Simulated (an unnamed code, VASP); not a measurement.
## Bi2Te2PbS2: VASP beside the unnamed code

Wanted: the spread between two codes on one cell, functional and k mesh.

Method: plane waves, with VASP 6.6.1 beside it; single point at PBEsol, single point at LDA and single point at RPBE, in the unnamed code.

### Step 1. The structure

The cell holds 7 atoms: 2 Te, 2 Bi, 2 S and 1 Pb. Its edges and angles: a = 4.270 Å, b = 4.270 Å, c = 18.454 Å, α = 90.0°, β = 90.0°, γ = 120.0°. It derives from Bi2Te2PbS2 (Aleksite 7 layer). As first built, before any earlier steps moved the atoms: kind sheets cut from a layered crystal; sheets 1. Vacuum lies along c.

Coordinates:

```xyz
7
Lattice="4.2701 0.0000 0.0000 -2.1351 3.6980 0.0000 0.0000 0.0000 18.4540" Properties=species:S:1:pos:R:3
Te    2.1351    1.2327   14.4540
Te    2.1351    1.2327    4.0000
Bi    0.0000    0.0000   12.6733
Bi    0.0000    2.4653    5.7807
S     0.0000    2.4653   10.9241
S     0.0000    0.0000    7.5299
Pb    2.1351    1.2327    9.2270
```

### Step 2. VASP: single point, PBEsol

With cell and atoms fixed, the geometry can't cause a difference; cores, projectors, grids and the points listed under the comparison can.

Lines of VASP's logs that name or quote its potential files are left out.

Contents of INCAR:

```
SYSTEM = Bi2Te2PbS2
PREC = Normal
ENCUT = 350
EDIFF = 1E-06
NELM = 120
ISMEAR = 0
SIGMA = 0.05
LREAL = .FALSE.
ALGO = Normal
GGA = PS
NBANDS = 26
LORBIT = 11
LWAVE = .FALSE.
LCHARG = .FALSE.
KPAR = 4
IDIPOL = 3
LDIPOL = .TRUE.
DIPOL = 0.5 0.5 0.5
LVHAR = .TRUE.
LVACPOTAV = .TRUE.
```

Contents of POSCAR:

```
Bi2Te2PbS2
1.0
    4.2701000000      0.0000000000      0.0000000000
   -2.1350500000      3.6980150770      0.0000000000
    0.0000000000      0.0000000000     18.4540012131
Te Bi S Pb
2 2 2 1
Direct
    0.6666666670      0.3333333330      0.7832448392
    0.6666666670      0.3333333330      0.2167551608
    0.0000000000      0.0000000000      0.6867494649
    0.3333333330      0.6666666670      0.3132505351
    0.3333333330      0.6666666670      0.5919622313
    0.0000000000      0.0000000000      0.4080377687
    0.6666666670      0.3333333330      0.5000000000
```

Contents of KPOINTS:

```
Automatic mesh
0
Gamma
9 9 1
0 0 0
```

PAW data sets: Te, Bi, S and Pb (PBE family, release 64).

Started as:

```bash
mpirun -np 4 vasp_std
```

Numbers of over 12 decimals in the logs are rounded to 6 here.

The program printed:

```text
[banner, memory and clock lines left out]
running    4 mpi-ranks, on    1 nodes
 distrk:  each k-point on    1 cores,    4 groups
 distr:  one band on    1 cores,    1 groups

 POSCAR found type information on POSCAR TeBiS Pb
 POSCAR found :  4 types and       7 ions
|                                                                             |
|               ----> ADVICE to this user running VASP <----                  |
|                                                                             |
|     You enforced a specific xc type in the INCAR file but a different       |
|     [... a line on the potential file left out ...]
|     I HOPE YOU KNOW WHAT YOU ARE DOING!                                     |
|                                                                             |

 LDA part: xc-table for (Slater+PW92), standard interpolation
 POSCAR, INCAR and KPOINTS ok, starting setup
 FFT: planning ... GRIDC
 FFT: planning ... GRID_SOFT
 FFT: planning ... GRID
 WAVECAR not read
 entering main loop
       N       E                     dE             d eps       ncg     rms          rms(c)
DAV:   1     0.183933861920E+03    0.18393E+03   -0.10902E+04   624   0.836E+02
DAV:   2    -0.870557093901E+01   -0.19264E+03   -0.18789E+03   864   0.161E+02
DAV:   3    -0.308560949636E+02   -0.22151E+02   -0.21978E+02   766   0.607E+01
DAV:   4    -0.318379802507E+02   -0.98189E+00   -0.97843E+00   956   0.138E+01
DAV:   5    -0.318532038699E+02   -0.15224E-01   -0.15193E-01   840   0.188E+00    0.122E+01
DAV:   6    -0.307660986105E+02    0.10871E+01   -0.25073E+00   790   0.726E+00    0.777E+00
DAV:   7    -0.308045306358E+02   -0.38432E-01   -0.10503E+00   724   0.414E+00    0.265E+00
DAV:   8    -0.307792970454E+02    0.25234E-01   -0.13818E-01   814   0.176E+00    0.117E+00
DAV:   9    -0.307795529943E+02   -0.25595E-03   -0.19253E-02   798   0.659E-01    0.496E-01
DAV:  10    -0.307795580930E+02   -0.50987E-05   -0.32954E-03   824   0.325E-01    0.212E-01
DAV:  11    -0.307795016072E+02    0.56486E-04   -0.35070E-04   798   0.108E-01    0.753E-02
DAV:  12    -0.307794924296E+02    0.91775E-05   -0.36938E-04   816   0.819E-02    0.361E-02
DAV:  13    -0.307794995025E+02   -0.70729E-05   -0.43815E-05   758   0.315E-02    0.283E-02
DAV:  14    -0.307795064195E+02   -0.69170E-05   -0.22513E-05   680   0.222E-02    0.847E-03
DAV:  15    -0.307795082376E+02   -0.18181E-05   -0.81219E-06   800   0.122E-02    0.888E-03
DAV:  16    -0.307795076999E+02    0.53768E-06   -0.14761E-06   512   0.687E-03
|                                                                             |
|           W    W    AA    RRRRR   N    N  II  N    N   GGGG   !!!           |
|           W    W   A  A   R    R  NN   N  II  NN   N  G    G  !!!           |
|           W    W  A    A  R    R  N N  N  II  N N  N  G       !!!           |
|           W WW W  AAAAAA  RRRRR   N  N N  II  N  N N  G  GGG   !            |
|           WW  WW  A    A  R   R   N   NN  II  N   NN  G    G                |
|           W    W  A    A  R    R  N    N  II  N    N   GGGG   !!!           |
|                                                                             |
|     Did not find any points to average over, which means that no vacuum     |
|     field-free region was found. Please increase the size of  your cell     |
|     in the dimension of the dipole correction to obtain accurate            |
|     workfunction values.                                                    |
|                                                                             |

   1 F= -.30779508E+02 E0= -.30779508E+02  d E =-.489376E-14
|                                                                             |
|           W    W    AA    RRRRR   N    N  II  N    N   GGGG   !!!           |
|           W    W   A  A   R    R  NN   N  II  NN   N  G    G  !!!           |
|           W    W  A    A  R    R  N N  N  II  N N  N  G       !!!           |
|           W WW W  AAAAAA  RRRRR   N  N N  II  N  N N  G  GGG   !            |
|           WW  WW  A    A  R   R   N   NN  II  N   NN  G    G                |
|           W    W  A    A  R    R  N    N  II  N    N   GGGG   !!!           |
|                                                                             |
|     Did not find any points to average over, which means that no vacuum     |
|     field-free region was found. Please increase the size of  your cell     |
|     in the dimension of the dipole correction to obtain accurate            |
|     workfunction values.                                                    |
|                                                                             |
```

OUTCAR, selected parts (step 2):

```text
ion  position               nearest neighbor table
   1  0.667  0.333  0.783-   3 3.04   3 3.04   3 3.04
   2  0.667  0.333  0.217-   4 3.04   4 3.04   4 3.04
   3  0.000  0.000  0.687-   5 3.02   5 3.02   5 3.02   1 3.04   1 3.04   1 3.04
   4  0.333  0.667  0.313-   6 3.02   6 3.02   6 3.02   2 3.04   2 3.04   2 3.04
   5  0.333  0.667  0.592-   7 2.99   7 2.99   7 2.99   3 3.02   3 3.02   3 3.02
   6  0.000  0.000  0.408-   7 2.99   7 2.99   7 2.99   4 3.02   4 3.02   4 3.02
   7  0.667  0.333  0.500-   5 2.99   6 2.99   5 2.99   6 2.99   6 2.99   5 2.99

  LATTYP: Found a hexagonal cell.
 ALAT       =     4.2701000000
 C/A-ratio  =     4.3216789333

 Subroutine GETGRP returns: Found 12 space group operations
 (whereof  6 operations were pure point group operations)

The static configuration has the point symmetry C_3v.
 The point group associated with its full space group is D_3d.

 Found     12 irreducible k-points:

   k-points           NKPTS =     12   k-points in BZ     NKDIM =     12   number of bands    NBANDS=     26

   dimension x,y,z NGX =    20 NGY =   20 NGZ =   84
   dimension x,y,z NGXF=    40 NGYF=   40 NGZF=  168

   ENCUT  =  350.0 eV  25.72 Ry    5.07 a.u.   6.51  6.51 28.15*2*pi/ulx,y,z

   NELECT =      38.0000    total number of electrons

 k-points in reciprocal lattice and weights: Automatic mesh
   0.00000000  0.00000000  0.00000000       0.012
   0.11111111  0.00000000  0.00000000       0.074
   0.22222222  0.00000000  0.00000000       0.074
   0.33333333  0.00000000  0.00000000       0.074
   0.44444444  0.00000000  0.00000000       0.074
   0.11111111  0.11111111  0.00000000       0.074
   0.22222222  0.11111111  0.00000000       0.148
   0.33333333  0.11111111  0.00000000       0.148
   0.44444444  0.11111111  0.00000000       0.074
   0.22222222  0.22222222  0.00000000       0.074
   0.33333333  0.22222222  0.00000000       0.148
   0.33333333  0.33333333  0.00000000       0.025

 dipolmoment           0.000000      0.000000     -0.000001 electrons x Angstroem

 average (electrostatic) potential at core
       1 -91.6850       2 -91.6850       3 -64.9583       4 -64.9583       5 -88.9949
       6 -88.9949       7 -45.1295

 E-fermi :   1.8021

 k-point     1 :       0.0000    0.0000    0.0000
  band No.  band energies     occupation
    ...
     15       1.1997      2.00000
     16       1.1997      2.00000
     17       1.2577      2.00000
     18       1.2577      2.00000
     19       1.4161      2.00000
     20       2.4618      0.00000
     21       3.4061      0.00000
     22       3.5953      0.00000
     23       3.5953      0.00000
     24       3.9836      0.00000
    ...

 k-point     2 :       0.1111    0.0000    0.0000
  band No.  band energies     occupation
    ...
     15       0.9541      2.00000
     16       1.1034      2.00000
     17       1.1862      2.00000
     18       1.4160      2.00000
     19       1.5010      2.00000
     20       2.9944      0.00000
     21       3.5848      0.00000
     22       3.7957      0.00000
     23       3.7971      0.00000
     24       4.1749      0.00000
    ...

 k-point     3 :       0.2222    0.0000    0.0000
  band No.  band energies     occupation
    ...
     15       0.5301      2.00000
     16       0.8443      2.00000
     17       1.0574      2.00000
     18       1.2302      2.00000
     19       1.4700      2.00000
     20       3.2526      0.00000
     21       3.7182      0.00000
     22       4.1414      0.00000
     23       4.5482      0.00000
     24       4.5624      0.00000
    ...

  Total       -2.7139116     -2.7139116     -2.0036756     -0.0000000      0.0000000      0.0000000
  in kB      -14.9213810    -14.9213810    -11.0164260     -0.0000000      0.0000000      0.0000000
  external PRESSURE =     -13.6197293 kB  Pullay stress =       0.0000000 kB

  energy-cutoff  :      350.00
  volume of cell :      291.41
      direct lattice vectors                 reciprocal lattice vectors
     4.270100000  0.000000000  0.000000000     0.234186553  0.135207669  0.000000000
    -2.135050000  3.698015077  0.000000000     0.000000000  0.270415339  0.000000000
     0.000000000  0.000000000 18.454001213     0.000000000  0.000000000  0.054188790

 POSITION                                       TOTAL-FORCE (eV/Angst)
 -----------------------------------------------------------------------------------
      2.13505      1.23267     14.45400        -0.000000     -0.000000     -0.167833
      2.13505      1.23267      4.00000         0.000000     -0.000000      0.167833
      0.00000      0.00000     12.67328         0.000000      0.000000     -0.037507
     -0.00000      2.46534      5.78073        -0.000000     -0.000000      0.037507
     -0.00000      2.46534     10.92407         0.000000      0.000000      0.004737
      0.00000      0.00000      7.52993         0.000000     -0.000000     -0.004737
      2.13505      1.23267      9.22700         0.000000     -0.000000      0.000000
 -----------------------------------------------------------------------------------
    total drift:                               -0.000003      0.000002     -0.000045

  FREE ENERGIE OF THE ION-ELECTRON SYSTEM (eV)
  ---------------------------------------------------
  free  energy   TOTEN  =       -30.7795076999 eV

  energy  without entropy=      -30.7795076999  energy(sigma->0) =      -30.77950770

 total charge
# of ion       s       p       d       tot
------------------------------------------
    1        1.396   1.937   0.019   3.352
    2        1.396   1.937   0.019   3.352
    3        1.810   1.547   0.139   3.496
    4        1.810   1.547   0.139   3.496
    5        1.351   2.290   0.000   3.640
    6        1.351   2.290   0.000   3.640
    7        1.801   0.941   0.119   2.862
--------------------------------------------------
tot         10.915  12.489   0.436  23.840

[... 3 further parts left out ...]
```

The data sets Bi and Pb keep the semicore shell frozen, which is cheaper and a little less accurate.

(Part 1 of 3 ends here.)

[Lines on the potential files, build, host, timing and source positions are cut from VASP's logs without a mark.]

[Logs are printed without paths, hosts, clocks, repeated set-up lines and the standing remarks that a program may print on its own settings, such as how far it seeks lower states.]

[Hosts, paths, dates, database ids (printed as entryN), source tags and the programs' standing remarks are cut or masked in the printed files.]
